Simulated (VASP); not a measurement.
# AgBr (Fm-3m) in VASP: single point with LDA

Aim: the single point of AgBr with LDA.

All numbers are computed with VASP 6.6.1; they aren't measurements. Logs are shortened: lines on timing, memory, paths and dates and some standing lists are left out, and cuts for length are marked.

## 1. The cell of the first run

It takes space group Fm-3m (No. 225, cubic). Conventional cell: a = 5.612 Å, b = 5.612 Å, c = 5.612 Å, α = 90.00°, β = 90.00°, γ = 90.00°. Within 3.7 Å of Ag (site symmetry m-3m) lie 6 Br at 2.81 Å. Br (site symmetry m-3m) has 6 Ag at 2.81 Å within 3.7 Å.

## 2. Single point, LDA (22.09 Å³/atom)

File INCAR:

```
PREC     = Accurate       # precision mode
ENCUT    = 520            # plane-wave cutoff, eV
EDIFF    = 1E-6           # SCF threshold, eV
ISMEAR   = 0              # smearing method
SIGMA    = 0.01           # smearing width, eV
LREAL    = F              # projectors in reciprocal space
LASPH    = T              # aspherical terms in the spheres
NELM     = 100            # most SCF steps
ALGO     = Normal         # electronic algorithm
ISIF     = 2              # what is computed and relaxed
LWAVE    = F              # write WAVECAR
LCHARG   = F              # write CHGCAR
GGA      = CA             # functional
NBANDS   = 16             # bands
```

File KPOINTS:

```
Automatic mesh
0
Gamma
  12 12 12
```

File POSCAR:

```
AgBr
1.0
    0.0000000000      2.8057834121      2.8057834121
    2.8057834121      0.0000000000      2.8057834121
    2.8057834121      2.8057834121      0.0000000000
Ag Br
1 1
Direct
    0.0000000000      0.0000000000      0.0000000000
    0.5000000000      0.5000000000      0.5000000000
```

Potentials or basis: VASP PAW LDA potentials, release 64 (Ag, Br).

The run is started by

```
> cat potpaw_LDA.64/Ag/POTCAR potpaw_LDA.64/Br/POTCAR > POTCAR
> mpirun -np 1 vasp_std > vasp.out
```

OUTCAR:

```text
PREC = Accurate
   ENCUT = 520
   EDIFF = 1E-6
   ISMEAR = 0
   LREAL = F
   LASPH = T
   NELM = 100
   ISIF = 2
   GGA = CA

 ion  position               nearest neighbor table
   1  0.000  0.000  0.000-   2 2.81   2 2.81   2 2.81   2 2.81   2 2.81   2 2.81
   2  0.500  0.500  0.500-   1 2.81   1 2.81   1 2.81   1 2.81   1 2.81   1 2.81

  LATTYP: Found a face centered cubic cell.
 ALAT       =     5.6115668242

  Lattice vectors:

 A1 = (   0.0000000000,   2.8057834121,   2.8057834121)
 A2 = (   2.8057834121,   0.0000000000,   2.8057834121)
 A3 = (   2.8057834121,   2.8057834121,   0.0000000000)

Analysis of symmetry for initial positions (statically):
=====================================================================
 Subroutine PRICEL returns:
 Original cell was already a primitive cell.

 Routine SETGRP: Setting up the symmetry group for a
 face centered cubic supercell.

 Subroutine GETGRP returns: Found 48 space group operations
 (whereof 48 operations were pure point group operations)
 out of a pool of 48 trial point group operations.

The static configuration has the point symmetry O_h .

Analysis of symmetry for dynamics (positions and initial velocities):
=====================================================================
 Subroutine PRICEL returns:
 Original cell was already a primitive cell.

 Routine SETGRP: Setting up the symmetry group for a
 face centered cubic supercell.

 Subroutine GETGRP returns: Found 48 space group operations
 (whereof 48 operations were pure point group operations)
 out of a pool of 48 trial point group operations.

The dynamic configuration has the point symmetry O_h .

 Subroutine INISYM returns: Found 48 space group operations
 (whereof 48 operations are pure point group operations),
 and found     1 'primitive' translations

----------------------------------------------------------------------------------------

                                     Primitive cell

  volume of cell :      44.1766

  direct lattice vectors                    reciprocal lattice vectors
     0.000000000  2.805783412  2.805783412    -0.178203349  0.178203349  0.178203349
     2.805783412  0.000000000  2.805783412     0.178203349 -0.178203349  0.178203349
     2.805783412  2.805783412  0.000000000     0.178203349  0.178203349 -0.178203349

  length of vectors
     3.967976954  3.967976954  3.967976954     0.308657254  0.308657254  0.308657254

  position of ions in fractional coordinates (direct lattice)
     0.000000000  0.000000000  0.000000000
     0.500000000  0.500000000  0.500000000

  ion indices of the primitive-cell ions
   primitive index   ion index
                 1           1
                 2           2

----------------------------------------------------------------------------------------

 KPOINTS: Automatic mesh

Automatic generation of k-mesh.
 Grid dimensions read from file:
 generate k-points for:   12   12   12

 Generating k-lattice:

  Cartesian coordinates                     Fractional coordinates (reciprocal lattice)
    -0.014850279  0.014850279  0.014850279     0.083333333  0.000000000  0.000000000
     0.014850279 -0.014850279  0.014850279     0.000000000  0.083333333  0.000000000
     0.014850279  0.014850279 -0.014850279     0.000000000  0.000000000  0.083333333

  Length of vectors
     0.025721438  0.025721438  0.025721438

  Shift w.r.t. Gamma in fractional coordinates (k-lattice)
     0.000000000  0.000000000  0.000000000

 Subroutine IBZKPT returns following result:
 ===========================================

 Found     72 irreducible k-points:

 Following reciprocal coordinates:
            Coordinates               Weight
  0.000000  0.000000  0.000000      1.000000
  0.083333  0.000000  0.000000      8.000000
  0.166667  0.000000  0.000000      8.000000
  0.250000  0.000000  0.000000      8.000000
  0.333333  0.000000  0.000000      8.000000
  0.416667  0.000000  0.000000      8.000000
[... 16 lines left out ...]
  0.500000  0.166667  0.000000     24.000000
 -0.416667  0.166667  0.000000     24.000000
 [... further k-points ...]
   k-points           NKPTS =     72   k-points in BZ     NKDIM =     72   number of bands    NBANDS=     16
   number of dos      NEDOS =    301   number of ions     NIONS =      2
   total plane-waves  NPLWV =  27000
   dimension x,y,z NGX =    30 NGY =   30 NGZ =   30
   dimension x,y,z NGXF=    60 NGYF=   60 NGZF=   60
   ions per type =               1   1
   NGX,Y,Z   is equivalent  to a cutoff of  12.57, 12.57, 12.57 a.u.
   NGXF,Y,Z  is equivalent  to a cutoff of  25.14, 25.14, 25.14 a.u.
 SYSTEM =  unknown system
   PREC   = accura    normal or accurate (medium, high low for compatibility)
   ISTART =      0    job   : 0-new  1-cont  2-samecut
   ICHARG =      2    charge: 1-file 2-atom 10-const
   ISPIN  =      1    spin polarized calculation?
   LNONCOLLINEAR =      F non collinear calculations
   LSORBIT =      F    spin-orbit coupling
   LASPH  =      T    aspherical Exc in radial PAW
   ENCUT  =  520.0 eV  38.22 Ry    6.18 a.u.   7.38  7.38  7.38*2*pi/ulx,y,z
   NELM   =    100;   NELMIN=  2; NELMDL= -5     # of ELM steps
   EDIFF  = 0.1E-05   stopping-criterion for ELM
   LREAL  =      F    real-space projection
   EDIFFG = 0.1E-04   stopping-criterion for IOM
   NSW    =      0    number of steps for IOM
   IBRION =     -1    ionic relax: 0-MD 1-quasi-New 2-CG
   NFREE  =      0    steps in history (QN), initial steepest desc. (CG)
   ISIF   =      2    stress and relaxation
   ISYM   =      2    0-nonsym 1-usesym 2-fastsym
   POTIM  = 0.5000    time-step for ionic-motion
   TEBEG  =    0.0;   TEEND  =   0.0 temperature during run
   PSTRESS=    0.0 pullay stress
   NELECT =      18.0000    total number of electrons
   NUPDOWN=      -1.0000    fix difference up-down
   EMIN   =  10.00;   EMAX   =-10.00  energy-range for DOS
   EFERMI =   0.00;   METHOD = LEGACY
   ISMEAR =     0;   SIGMA  =   0.01  broadening in eV -4-tet -1-fermi 0-gaus
   EFERMI_NEDOS =   21; number of points for ismear=-14 and -15
   IALGO  =     38    algorithm
   IMIX   =      4    mixing-type and parameters
     AMIX     =   0.40;   BMIX     =  1.00
     AMIX_MAG =   1.60;   BMIX_MAG =  1.00
  volume/ion in A,a.u.               =      22.09       149.06
  Fermi-wavevector in a.u.,A,eV,Ry     =   1.213673  2.293509 20.041396  1.473001
  Thomas-Fermi vector in A             =   2.349117
   LORBIT       =      0    0 simple, 1 ext, 2 COOP (PROOUT), +10 PAW based schemes
   GGA     = CA    functional components
   LHFCALC =     F    Hartree Fock is set to
   AEXX    =    0.0000 exact exchange contribution
   IVDW    =     0    specifies the selected vdW correction
   LEPSILON=     F    determine dielectric tensor
   LRPA    =     F    only Hartree local field effects (RPA)
 non-spin polarized calculation
 Gauss-broadening in eV      SIGMA  =   0.01
  energy-cutoff  :      520.00
  volume of cell :       44.18
 maximum number of plane-waves:      1243
 NGX is ok and might be reduce to    30
   NGX = 15   NGY = 15   NGZ = 15

 number of electron      17.9999999 magnetization

 Free energy of the ion-electron system (eV)
  ---------------------------------------------------
  ext. energy  EPLUGINS =         0.00000000
  ---------------------------------------------------
  free energy    TOTEN  =        -6.41096107 eV

  energy without entropy =       -6.41096107  energy(sigma->0) =       -6.41096107

 E-fermi :   4.4665     XC(G=0): -10.6104

 val. band max:        4.3799385400   @ k =   0.5000   0.0000   0.0000
 cond. band min:       4.7932001441   @ k =   0.0000   0.0000   0.0000
 fundamental gap:      0.4132616041
 Fermi energy:         4.4664686664

 k-point     1 :       0.0000    0.0000    0.0000
  band No.  band energies     occupation
      1     -11.1814      2.00000
      2       1.1955      2.00000
      3       1.1955      2.00000
      4       1.1955      2.00000
      5       1.1971      2.00000
      6       1.1971      2.00000
[... 8 lines left out ...]
     15      16.1873      0.00000
     16      16.1873      0.00000

 k-point     2 :       0.0833    0.0000    0.0000
  band No.  band energies     occupation
      1     -11.1476      2.00000
      2       0.9624      2.00000
      3       0.9624      2.00000
      4       1.0447      2.00000
      5       1.2193      2.00000
      6       1.2193      2.00000
[... 8 lines left out ...]
     15      15.5234      0.00000
     16      15.5493      0.00000

 k-point     3 :       0.1667    0.0000    0.0000
  band No.  band energies     occupation
      1     -11.0529      2.00000
      2       0.4538      2.00000
      3       0.5635      2.00000
      4       0.5635      2.00000
      5       1.2848      2.00000
      6       1.2848      2.00000
[... 8 lines left out ...]
     15      15.3052      0.00000
     16      15.4825      0.00000

 k-point     4 :       0.2500    0.0000    0.0000
  band No.  band energies     occupation
      1     -10.9174      2.00000
      2      -0.3155      2.00000
      3       0.2002      2.00000
      4       0.2002      2.00000
      5       1.3767      2.00000
      6       1.3767      2.00000
[... 8 lines left out ...]
     15      15.7065      0.00000
     16      15.7065      0.00000
[... 324 lines left out ...]
 k-point    22 :       0.4167    0.1667    0.0000
  band No.  band energies     occupation
      1     -10.6912      2.00000
      2      -1.0232      2.00000
      3      -0.1151      2.00000
      4       0.0812      2.00000
      5       1.3650      2.00000
      6       1.5704      2.00000
[... 8 lines left out ...]
     15      17.8512      0.00000
     16      18.0496      0.00000

 k-point    23 :       0.5000    0.1667    0.0000
  band No.  band energies     occupation
      1     -10.6152      2.00000
      2      -1.2221      2.00000
      3      -0.2742      2.00000
      4      -0.1322      2.00000
      5       1.4684      2.00000
      6       1.5938      2.00000
[... 8 lines left out ...]
     15      17.8500      0.00000
     16      18.4101      0.00000

 k-point    24 :      -0.4167    0.1667    0.0000
  band No.  band energies     occupation
      1     -10.6020      2.00000
      2      -1.2802      2.00000
      3      -0.2424      2.00000
      4      -0.2346      2.00000
      5       1.5355      2.00000
      6       1.5634      2.00000
[... 8 lines left out ...]
     15      16.9087      0.00000
     16      17.8620      0.00000

 [... further k-points ...]
[... 5 lines left out ...]
  --------------------------------------------------------------------------------------
  -------------------------------------------------------------------------------------
  Total       -0.2295810     -0.2295810     -0.2295810      0.0000000      0.0000000     -0.0000000
  in kB       -8.3263379     -8.3263379     -8.3263379      0.0000000      0.0000000     -0.0000000
  external PRESSURE =      -8.3263379 kB  Pullay stress =       0.0000000 kB

 VOLUME and BASIS-vectors are now :
 -----------------------------------------------------------------------------
  energy-cutoff  :      520.00
  volume of cell :       44.18
      direct lattice vectors                 reciprocal lattice vectors
     0.000000000  2.805783412  2.805783412    -0.178203349  0.178203349  0.178203349
     2.805783412  0.000000000  2.805783412     0.178203349 -0.178203349  0.178203349
     2.805783412  2.805783412  0.000000000     0.178203349  0.178203349 -0.178203349

 POSITION                                       TOTAL-FORCE (eV/Angst)
 -----------------------------------------------------------------------------------
      0.00000      0.00000      0.00000         0.000000      0.000000      0.000000
      2.80578      2.80578      2.80578        -0.000000     -0.000000     -0.000000
 -----------------------------------------------------------------------------------
    total drift:                               -0.000000      0.000000      0.000000

  FREE ENERGIE OF THE ION-ELECTRON SYSTEM (eV)
  ---------------------------------------------------
  free  energy   TOTEN  =        -6.4109610727 eV

  energy  without entropy=       -6.4109610727  energy(sigma->0) =       -6.41096107
```

It took 31 s on 1 thread of Intel Xeon 8259CL, shared host; peak memory 0.19 GiB.

What came out:

- Free energy: -6.4110 eV
- Pressure: -0.8 GPa
- Band gap on the k mesh: 0.41 eV (least direct gap 2.60 eV)

A k mesh can miss the band edges.
